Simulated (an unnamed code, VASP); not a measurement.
# BiF3 in two plane-wave programs

Aim: how closely do two programs agree when they are given the same cell, functional and k mesh?

Calculated with the unnamed code; plane waves, with VASP 6.6.1 beside it; single point at LDA.

## Step 1: Starting point

Symmetry: Fm-3m, No. 225, cubic system. The conventional cell has a = 5.783 Å, b = 5.783 Å, c = 5.783 Å, α = 90.00°, β = 90.00°, γ = 90.00°. Nearest to Bi lie 8 F at 2.50 Å. F has 4 F at 2.50 Å and 4 Bi at 2.50 Å nearest. Nearest to F lie 8 F at 2.50 Å. Farther neighbours and most contacts between anions are not listed.

Coordinates:

```cif
data_structure
_symmetry_space_group_name_H-M 'P 1'
_symmetry_Int_Tables_number 1
_cell_length_a 4.0893
_cell_length_b 4.0893
_cell_length_c 4.0893
_cell_angle_alpha 60.000
_cell_angle_beta 60.000
_cell_angle_gamma 60.000
_cell_volume 48.36
loop_
_atom_site_label
_atom_site_type_symbol
_atom_site_fract_x
_atom_site_fract_y
_atom_site_fract_z
_atom_site_occupancy
Bi1 Bi 0.00000 0.00000 0.00000 1
F2 F 0.75000 0.75000 0.75000 1
F3 F 0.25000 0.25000 0.25000 1
F4 F 0.50000 0.50000 0.50000 1
```

## Step 2: VASP: single point, LDA

A single point gives forces, pressure and levels at one fixed geometry, so differences don't come from the geometry; what else differs is listed under the comparison.

Lines of VASP's logs that name or quote its potential files are left out.

Contents of INCAR:

```
SYSTEM = BiF3
PREC = Accurate
ENCUT = 520
EDIFF = 1E-07
NELM = 100
ISMEAR = 0
SIGMA = 0.01
LREAL = .FALSE.
ALGO = Normal
GGA = CA
NBANDS = 24
LORBIT = 11
LWAVE = .FALSE.
LCHARG = .FALSE.
KPAR = 2
```

Contents of POSCAR:

```
BiF3
1.0
    0.0000000000      2.8916000000      2.8916000000
    2.8916000000      0.0000000000      2.8916000000
    2.8916000000      2.8916000000      0.0000000000
Bi F
1 3
Direct
    0.0000000000      0.0000000000      0.0000000000
    0.7500000000      0.7500000000      0.7500000000
    0.2500000000      0.2500000000      0.2500000000
    0.5000000000      0.5000000000      0.5000000000
```

Contents of KPOINTS:

```
Automatic mesh
0
Gamma
6 6 6
0 0 0
```

PAW data sets: Bi_d and F (PBE family, release 64).

The run is started by

```bash
$ mpirun -np 2 vasp_std
```

Numbers of over 12 decimals in the logs are rounded to 6 here.

What it wrote:

```text
[banner, memory and clock lines left out]
running    2 mpi-ranks, on    1 nodes
 distrk:  each k-point on    1 cores,    2 groups
 distr:  one band on    1 cores,    1 groups

 POSCAR found type information on POSCAR BiF
 POSCAR found :  2 types and       4 ions
|                                                                             |
|               ----> ADVICE to this user running VASP <----                  |
|                                                                             |
|     You enforced a specific xc type in the INCAR file but a different       |
|     [... a line on the potential file left out ...]
|     I HOPE YOU KNOW WHAT YOU ARE DOING!                                     |
|                                                                             |

 LDA part: xc-table for (Slater(with rela. corr.)+CA(PZ))
 , standard interpolation
 POSCAR, INCAR and KPOINTS ok, starting setup
 FFT: planning ... GRIDC
 FFT: planning ... GRID_SOFT
 FFT: planning ... GRID
 WAVECAR not read
 entering main loop
       N       E                     dE             d eps       ncg     rms          rms(c)
DAV:   1     0.399367923618E+03    0.39937E+03   -0.19884E+04   768   0.184E+03
DAV:   2     0.115579330141E+02   -0.38781E+03   -0.36952E+03   864   0.522E+02
DAV:   3    -0.227309982618E+02   -0.34289E+02   -0.34121E+02   840   0.155E+02
DAV:   4    -0.236319118237E+02   -0.90091E+00   -0.90028E+00   936   0.264E+01
DAV:   5    -0.236599727856E+02   -0.28061E-01   -0.28060E-01   992   0.458E+00    0.871E+00
DAV:   6    -0.209073281859E+02    0.27526E+01   -0.77868E+00  1040   0.284E+01    0.323E+00
DAV:   7    -0.207886234598E+02    0.11870E+00   -0.63403E-01   912   0.650E+00    0.182E+00
DAV:   8    -0.207164576639E+02    0.72166E-01   -0.16150E-01   968   0.536E+00    0.342E-01
DAV:   9    -0.207160441795E+02    0.41348E-03   -0.21860E-02  1000   0.113E+00    0.130E-01
DAV:  10    -0.207158949027E+02    0.14928E-03   -0.12261E-03   904   0.447E-01    0.714E-02
DAV:  11    -0.207159003963E+02   -0.54937E-05   -0.38436E-04   968   0.359E-01    0.279E-02
DAV:  12    -0.207158894806E+02    0.10916E-04   -0.15145E-04   880   0.193E-01    0.123E-02
DAV:  13    -0.207158866989E+02    0.27816E-05   -0.21645E-05   984   0.401E-02    0.251E-03
DAV:  14    -0.207158866877E+02    0.11225E-07   -0.15998E-06  1016   0.155E-02    0.875E-04
DAV:  15    -0.207158866886E+02   -0.91586E-09   -0.90051E-08   600   0.289E-03
   1 F= -.20715887E+02 E0= -.20715887E+02  d E =-.237313E-60
```

From OUTCAR (step 2):

```text
ion  position               nearest neighbor table
   1  0.000  0.000  0.000-   2 2.50   2 2.50   2 2.50   3 2.50   3 2.50   3 2.50   3 2.50   2 2.50
                             4 2.89   4 2.89   4 2.89   4 2.89   4 2.89   4 2.89
   2  0.750  0.750  0.750-   1 2.50   1 2.50   1 2.50   1 2.50
   3  0.250  0.250  0.250-   1 2.50   1 2.50   1 2.50   1 2.50
   4  0.500  0.500  0.500-   1 2.89   1 2.89   1 2.89   1 2.89   1 2.89   1 2.89

  LATTYP: Found a face centered cubic cell.
 ALAT       =     5.7832000000

 Subroutine GETGRP returns: Found 48 space group operations
 (whereof 48 operations were pure point group operations)

The static configuration has the point symmetry O_h .

 Found     16 irreducible k-points:

   k-points           NKPTS =     16   k-points in BZ     NKDIM =     16   number of bands    NBANDS=     24

   dimension x,y,z NGX =    30 NGY =   30 NGZ =   30
   dimension x,y,z NGXF=    60 NGYF=   60 NGZF=   60

   ENCUT  =  520.0 eV  38.22 Ry    6.18 a.u.   7.60  7.60  7.60*2*pi/ulx,y,z

   NELECT =      36.0000    total number of electrons

 k-points in reciprocal lattice and weights: Automatic mesh
   0.00000000  0.00000000  0.00000000       0.005
   0.16666667  0.00000000  0.00000000       0.037
   0.33333333  0.00000000  0.00000000       0.037
   0.50000000  0.00000000  0.00000000       0.019
   0.16666667  0.16666667  0.00000000       0.028
   0.33333333  0.16666667  0.00000000       0.111
   0.50000000  0.16666667  0.00000000       0.111
  -0.33333333  0.16666667  0.00000000       0.111
  -0.16666667  0.16666667  0.00000000       0.056
[...]
-0.33333333  0.33333333  0.16666667       0.111
  -0.33333333  0.50000000  0.16666667       0.056

 average (electrostatic) potential at core
       1-105.6879       2 -73.3166       3 -73.3166       4 -71.4049

 E-fermi :   3.9555

 k-point     1 :       0.0000    0.0000    0.0000
  band No.  band energies     occupation
    ...
     14       1.0194      2.00000
     15       1.0194      2.00000
     16       2.7270      2.00000
     17       2.7270      2.00000
     18       2.7270      2.00000
     19       9.6315      0.00000
     20       9.6315      0.00000
     21       9.6315      0.00000
     22      17.3482      0.00000
     23      17.3482      0.00000
    ...

 k-point     2 :       0.1667    0.0000    0.0000
  band No.  band energies     occupation
    ...
     14       0.9106      2.00000
     15       1.5030      2.00000
     16       2.9644      2.00000
     17       2.9644      2.00000
     18       3.3769      2.00000
     19       9.0695      0.00000
     20       9.5522      0.00000
     21       9.5522      0.00000
     22      17.8378      0.00000
     23      17.8378      0.00000
    ...

 k-point     3 :       0.3333    0.0000    0.0000
  band No.  band energies     occupation
    ...
     14       0.6640      2.00000
     15       2.4192      2.00000
     16       3.3741      2.00000
     17       3.3741      2.00000
     18       3.6172      2.00000
     19       8.5022      0.00000
     20       9.4478      0.00000
     21       9.4478      0.00000
     22      18.8336      0.00000
     23      18.8336      0.00000
    ...

  Total       -3.3593690     -3.3593690     -3.3593690      0.0000000     -0.0000000     -0.0000000
  in kB     -111.3072992   -111.3072992   -111.3072992      0.0000000     -0.0000000     -0.0000000
  external PRESSURE =    -111.3072992 kB  Pullay stress =       0.0000000 kB

  energy-cutoff  :      520.00
  volume of cell :       48.36
      direct lattice vectors                 reciprocal lattice vectors
     0.000000000  2.891600000  2.891600000    -0.172914649  0.172914649  0.172914649
     2.891600000  0.000000000  2.891600000     0.172914649 -0.172914649  0.172914649
     2.891600000  2.891600000  0.000000000     0.172914649  0.172914649 -0.172914649

 POSITION                                       TOTAL-FORCE (eV/Angst)
 -----------------------------------------------------------------------------------
      0.00000      0.00000      0.00000         0.000000     -0.000000     -0.000000
      4.33740      4.33740      4.33740        -0.000000      0.000000      0.000000
      1.44580      1.44580      1.44580         0.000000     -0.000000     -0.000000
      2.89160      2.89160      2.89160         0.000000     -0.000000     -0.000000
 -----------------------------------------------------------------------------------
    total drift:                                0.000000     -0.000000      0.000000

  FREE ENERGIE OF THE ION-ELECTRON SYSTEM (eV)
  ---------------------------------------------------
  free  energy   TOTEN  =       -20.7158866886 eV

  energy  without entropy=      -20.7158866886  energy(sigma->0) =      -20.71588669

 total charge
# of ion       s       p       d       tot
------------------------------------------
    1        1.701   0.544   9.989  12.234
    2        1.738   4.300   0.000   6.038
    3        1.738   4.300   0.000   6.038
    4        1.732   4.294   0.000   6.026
--------------------------------------------------
tot          6.908  13.438   9.989  30.335

[... 3 further parts left out ...]
```

The PAW data sets were made with PBE, though LDA sets exist; this is a small mismatch.

## Step 3: unnamed code: single point, LDA

The unnamed code runs on its default PAW (the set named soft_2) files.

The same cell, functional (in two slightly different forms), mesh and smearing now go to the unnamed code, which takes its cutoff from its data sets.

Contents of input.yaml:

```yaml
crystal:
  lattice:
    - [0.0, 2.8916, 2.8916]
    - [2.8916, 0.0, 2.8916]
    - [2.8916, 2.8916, 0.0]
  atoms:
    - { symbol: Bi, position: [0.0, 0.0, 0.0] }
    - { symbol: F, position: [0.75, 0.75, 0.75] }
    - { symbol: F, position: [0.25, 0.25, 0.25] }
    - { symbol: F, position: [0.5, 0.5, 0.5] }
hamiltonian:
  xc: lda
  pseudopotentials: { kind: paw }
kpoints:
  mp_grid: { grid: [6, 6, 6] }
scf:
  occupations: { method: gaussian, width: 0.01 }
  n_extra_bands: 5
output:
  forces: true
  stress: true
  eigenvalues: true
  write_density: true
  write_potential: true
  elf: true
  volumetric_format: npy
```

The run is started by

```bash
$ dft run input.yaml --threads 2 --pin off --max-ram 4608MiB --backend cpu --events-out ev --progress --plain --runs-dir out
```

What it wrote:

```text
scf.n_extra_bands = 5 over 18 filled bands (N_el = 36.0): the run solves 23 bands
Engine: dft, aarch64-unknown-linux-gnu
Pseudopotentials: kind: paw
Pseudopotential: Bi, paw, valence charge 15, recommended cutoff 420 eV (normal), Bi.paw
Pseudopotential: F, paw, valence charge 7, recommended cutoff 420 eV (normal), F.paw
Functional definition: SPW92
  exchange = slater_x
  correlation = pw_c
Crystal: 4 atoms, lattice volume = 48.355 Å³
Basis set: ecut = 420 eV, 941 PW (Γ)
Bands: 23, of which v1, the nominal top of the filled ones, is band 18 counted from 1 (17 counted from 0)
Symmetry: 48 space group operations
Space group: Fm-3m (ITA 225), of the structure as read, at distance tolerance 3.6e-5 Å
k-points: 16 of 216
Non-local potential: Bi, projectors of the file, l = 0: 2, l = 1: 2, l = 2: 2, l = 3: 2
Non-local potential: F, projectors of the file, l = 0: 2, l = 1: 2, l = 2: 1
PAW form: soft (Blöchl's): semilocal exchange-correlation on the pseudo side does not see the compensation charge
PAW frozen core: Bi, regenerated for the run's functional, and the local potential with it (the file was generated under x = pbe(κ = 0.804, μ = 0.219515), c = pbe(β = 0.066725))
PAW frozen core: F, regenerated for the run's functional, and the local potential with it (the file was generated under x = pbe(κ = 0.804, μ = 0.219515), c = pbe(β = 0.066725))
PAW one-centre angular grid: Bi, 590 points (default); XC on 64 Gauss nodes
PAW one-centre angular grid: F, 110 points (default); XC on 64 Gauss nodes
Initial density: superposition of atomic densities (neutral atoms: chi_scale 0, normalization atom), corrected by the library's trained network
Initial wavefunctions: pseudopotential atomic-orbital guess
Functional: x = slater, c = lda
SCF iter   1: F=—  HF=-14467.723201 eV  |F-HF|=—  |Δ(HF+E_count)|=         —  Δρ=2.43e-2  dr2=2.13e-1  ethr=1.77e-3  ⟨swp⟩=6.9  Hψ=1702  notcnv=0
preconditioner: auto → none  [insulator: Δε(μ)=3.621 eV  Ē_g=19.884 eV  σ=0.010 eV  W_gap=1.00  n_scr=14 (ndim 8)  ℏωp=32.0 eV  f_vac=0.000  D(μ)=0.00/eV (n_scr^D=0)  ε∞_Penn≈3.6]
SCF iter   2: F=—  HF=-14467.670013 eV  |F-HF|=—  |Δ(HF+E_count)|=   5.32e-2  Δρ=4.69e-3  dr2=1.32e-2  ethr=5.91e-4  ⟨swp⟩=2.8  Hψ=719  notcnv=0  defer=15
SCF iter   3: F=—  HF=-14467.666213 eV  |F-HF|=—  |Δ(HF+E_count)|=   3.80e-3  Δρ=1.44e-3  dr2=1.12e-3  ethr=3.67e-5  ⟨swp⟩=2.9  Hψ=490  notcnv=0  defer=16
SCF iter   4: F=—  HF=-14467.665808 eV  |F-HF|=—  |Δ(HF+E_count)|=   4.05e-4  Δρ=1.21e-4  dr2=2.66e-6  ethr=3.12e-6  ⟨swp⟩=2.4  Hψ=533  notcnv=0  defer=16
SCF iter   5: F=—  HF=-14467.665817 eV  |F-HF|=—  |Δ(HF+E_count)|=   8.94e-6  Δρ=3.46e-5  dr2=1.71e-7  ethr=7.39e-9  ⟨swp⟩=2.1  Hψ=639  notcnv=0  defer=16
SCF iter   6: F=-14467.665817 eV  HF=-14467.665817 eV  |F-HF|=8.51e-10  |Δ(HF+E_count)|=   8.22e-8  Δρ=4.22e-6  dr2=2.87e-9  ethr=2.78e-10  ⟨swp⟩=13.2  Hψ=2735  notcnv=0
SCF 1 converged in 6 iterations: F = -14467.665817 eV  dr2 = 2.87e-9
  greatest PAW one-centre occupation: 0.991 electrons in one spin orbital (limit 2), on the Bi atom at site 0 (counted from 0), in its partial waves of l = 2
SCF converged after 6 iterations
Free energy (F): -14467.665817 eV
Harris-Foulkes:  -14467.665817 eV  (|F-HF|=8.51e-10)
Internal energy: -14467.665817 eV  (E = F + TS)
E sigma→0 (E₀):  -14467.665817 eV
Fermi energy:    9.820053 eV
--- Per-component energies (eV) ---
  E_band       = -110.856689
  E_kinetic    = 912.719621
  E_local      = -2560.622453  (includes V_loc(G=0)·N_el)
  E_nonlocal   = 795.572414
  E_hartree    = 839.506499
  E_xc         = -385.038047
  E_vxc        = -447.999495  (∫ρ·V_xc dr)
  E_paw        = -10913.935963  (= ΣΔE_a)
  E_vpaw       = -489.544963  (= ΣTr[D̂ρ^β])
  E_aug_tail   = 0.005439  (compensation charges beyond the density's cutoff)
  E_ewald      = -3156.208197
  E_core_change = 0.334870  (= ΣΔE_core)
  E_smearing   = -0.000000  (= −TS)
  E_closure    = 0.000000  (closes the sum)
  Σ components = -14467.665817   (vs F -14467.665817, Δ=0.00e0)
--- Forces (eV/Å), atoms counted from 1 ---
  atom   1  Bi    -0.00000000     0.00000000    -0.00000000
  atom   2  F      0.00000000    -0.00000000     0.00000000
  atom   3  F      0.00000000    -0.00000000    -0.00000000
  atom   4  F      0.00000000    -0.00000000    -0.00000000
  max |Σ_I F_I| component: 2.78e-17 eV/Å
--- Stress (GPa, compression-positive) ---
      -11.160648      -0.000000      -0.000000
        0.000000     -11.160648      -0.000000
       -0.000000      -0.000000     -11.160648
  P = ⅓ Tr σ = -11.1606 GPa (-111.606 kbar)
--- Band table (eV; the first three rows and the last of 16) ---
  k-point 0: bands = [... 14 lower, 5.0353, 6.7460, 6.7460, 6.7460, 13.6278, 13.6278, 13.6278, 21.3840, ... 1 higher]
  k-point 1: bands = [... 14 lower, 5.5157, 6.9830, 6.9830, 7.3923, 13.0685, 13.5494, 13.5494, 21.8690, ... 1 higher]
  k-point 2: bands = [... 14 lower, 6.4232, 7.3918, 7.3918, 7.6297, 12.5051, 13.4457, 13.4457, 22.8559, ... 1 higher]
  k-point 15: bands = [... 14 lower, 6.0840, 7.1006, 7.6135, 7.8547, 12.8304, 13.8428, 14.1967, 21.2260, ... 1 higher]
```

The job ended after 1.6 s (2 threads of Arm Neoverse N1, shared host; peak memory 0.29 GiB).

The run ends at a pressure of -11.16 GPa.

## Step 4: Differences

Known differences besides the PAW data sets themselves: the two LDA forms differ slightly; the cutoff is 420 eV in the unnamed code and 520 eV in VASP; the unnamed code makes its cores anew for this functional, VASP keeps those of its PBE data sets. Total energies have different zeros and are not compared.

Both answers:

```tsv
quantity	unnamed code	VASP	difference
pressure (GPa)	-11.16	-11.13	-0.03
gap on the k mesh (eV)	3.931	3.938	-0.007
```

The unnamed code's pressure holds a Pulay correction of 1.10 GPa; VASP's holds none.

## Step 5: Summary of results

```json
{"difference in gap on the k mesh (single point, LDA)": "-0.0073 eV"}
```

In words: The difference in gap on the k mesh is -0.0073 eV (single point, LDA), within the 0.08 eV picked in this series as the mark of a large difference. Differences of this kind measure data sets and numerical settings, not the functional's error against experiment.

[Lines on the potential files, build, host, timing and source positions are cut from VASP's logs without a mark.]

[Logs are printed without paths, hosts, clocks, repeated set-up lines and the standing remarks that a program may print on its own settings, such as how far it seeks lower states.]

[Hosts, paths, dates, database ids (printed as entryN), source tags and the programs' standing remarks are cut or masked in the printed files.]
